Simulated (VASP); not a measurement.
# InAs: convergence, local potentials

InAs, F-43m (no. 216), 2 atoms in the cell. LDA, local potentials; PAW potentials In_d, As (LDA set). VASP 6.6.1.

Wanted: top filled level over the potential at the emptiest point within 0.02 eV; mean exchange-correlation potential within 0.02 eV.

POSCAR:
```
InAs
1.0
    0.0000000000      3.0180000000      3.0180000000
    3.0180000000      0.0000000000      3.0180000000
    3.0180000000      3.0180000000      0.0000000000
In As
1 1
Direct
    0.0000000000      0.0000000000      0.0000000000
    0.7500000000      0.7500000000      0.7500000000
```

The series start from Cutoff ENCUT (eV): 500; k mesh: 6 × 6 × 6; PREC: Accurate; ADDGRID: default. Each series keeps the choices made before it, and each single choice may use up half of a tolerance. Times cover all steps of a run.

## Cutoff ENCUT (eV)

| Cutoff ENCUT (eV) | Top filled level over the potential at the emptiest point (eV) | Mean exchange-correlation potential (eV) | Time (s) |
|---|---|---|---|
| 250 | -3.947 | -9.434 | 3.1 |
| 300 | -3.947 | -9.434 | 3.0 |
| 350 | -3.946 | -9.434 | 4.4 |
| 400 | -3.946 | -9.434 | 4.6 |
| 500 | -3.945 | -9.434 | 5.6 |
| 600 | -3.945 | -9.434 | 9.6 |
| 750 (reference) | -3.945 | -9.434 | 13 |

Chosen: 250, the loosest value from which every tighter one stays within half of the tolerance.

## k mesh

| k mesh | Top filled level over the potential at the emptiest point (eV) | Mean exchange-correlation potential (eV) | Time (s) |
|---|---|---|---|
| 3 × 3 × 3 | -3.725 | -9.405 | 2.2 |
| 4 × 4 × 4 | -3.870 | -9.425 | 2.4 |
| 5 × 5 × 5 | -3.925 | -9.432 | 2.6 |
| 6 × 6 × 6 | -3.947 | -9.434 | 3.1 |
| 7 × 7 × 7 | -3.957 | -9.435 | 3.2 |
| 9 × 9 × 9 | -3.963 | -9.436 | 4.2 |
| 11 × 11 × 11 (reference) | -3.964 | -9.436 | 5.9 |

Chosen: 7 × 7 × 7.

## PREC

| PREC | Top filled level over the potential at the emptiest point (eV) | Mean exchange-correlation potential (eV) | Time (s) |
|---|---|---|---|
| Accurate | -3.957 | -9.435 | 3.2 |
| Normal | -3.955 | -9.435 | 2.7 |
| Single | -3.957 | -9.435 | 2.8 |

Chosen: Normal; it saves 0.5 s of 3.2, so Accurate would do nearly as well.

## ADDGRID

| ADDGRID | Top filled level over the potential at the emptiest point (eV) | Mean exchange-correlation potential (eV) | Time (s) |
|---|---|---|---|
| default | -3.955 | -9.435 | 2.7 |
| yes | -3.955 | -9.435 | 3.5 |

Chosen: default; no other choice that stays within half of the tolerance saves 30 % of the time.

## All choices together

| Input | Top filled level over the potential at the emptiest point (eV) | Mean exchange-correlation potential (eV) | Time (s) |
|---|---|---|---|
| program defaults, k points 0.5 per Å apart (naive) | -3.853 | -9.425 | 1.8 |
| chosen settings | -3.955 | -9.435 | 2.7 |
| reference settings throughout | -3.962 | -9.436 | 22 |

The tolerance is met.

## The input

INCAR.step1:
```
PREC = Normal
ENCUT = 250
EDIFF = 1E-6
ISMEAR = 0
SIGMA = 0.02
LASPH = True
LREAL = False
ALGO = Normal
NELM = 120
LWAVE = True
LCHARG = False
NBANDS = 16
KPAR = 2
GGA = CA
LVHAR = True
```

INCAR.step2, as INCAR.step1 but for:
```
- LWAVE = True
- LVHAR = True
+ ISTART = 1
+ LWAVE = False
+ LVTOT = True
```

KPOINTS:
```
Automatic mesh
0
Gamma
  7 7 7
  0 0 0
```

Commands (each step's output is kept before the next begins):
```
cat potpaw_LDA.64/In_d/POTCAR potpaw_LDA.64/As/POTCAR > POTCAR
cp INCAR.step1 INCAR
mpirun -np 2 vasp_std > vasp.out
cp INCAR.step2 INCAR
mpirun -np 2 vasp_std > vasp.out
```

Limits: the top filled level is a Fermi level here, which hangs on k mesh and smearing in either direction.

The chosen input took VASP 6.6.1 2.7 s on 2 cores (Intel Xeon 6975P-C (Granite Rapids)), a shared host.

## An input that fails: LVHAR left on beside LVTOT in the second step, whose file then holds the electrostatic part alone

It runs to its end, but against the unchanged starting input it is off by 0.000 eV in the top filled level over the potential at the emptiest point, 9.434 eV in the mean exchange-correlation potential.

Changes against the starting input:
```
(step 2)
+ LVHAR = True
```
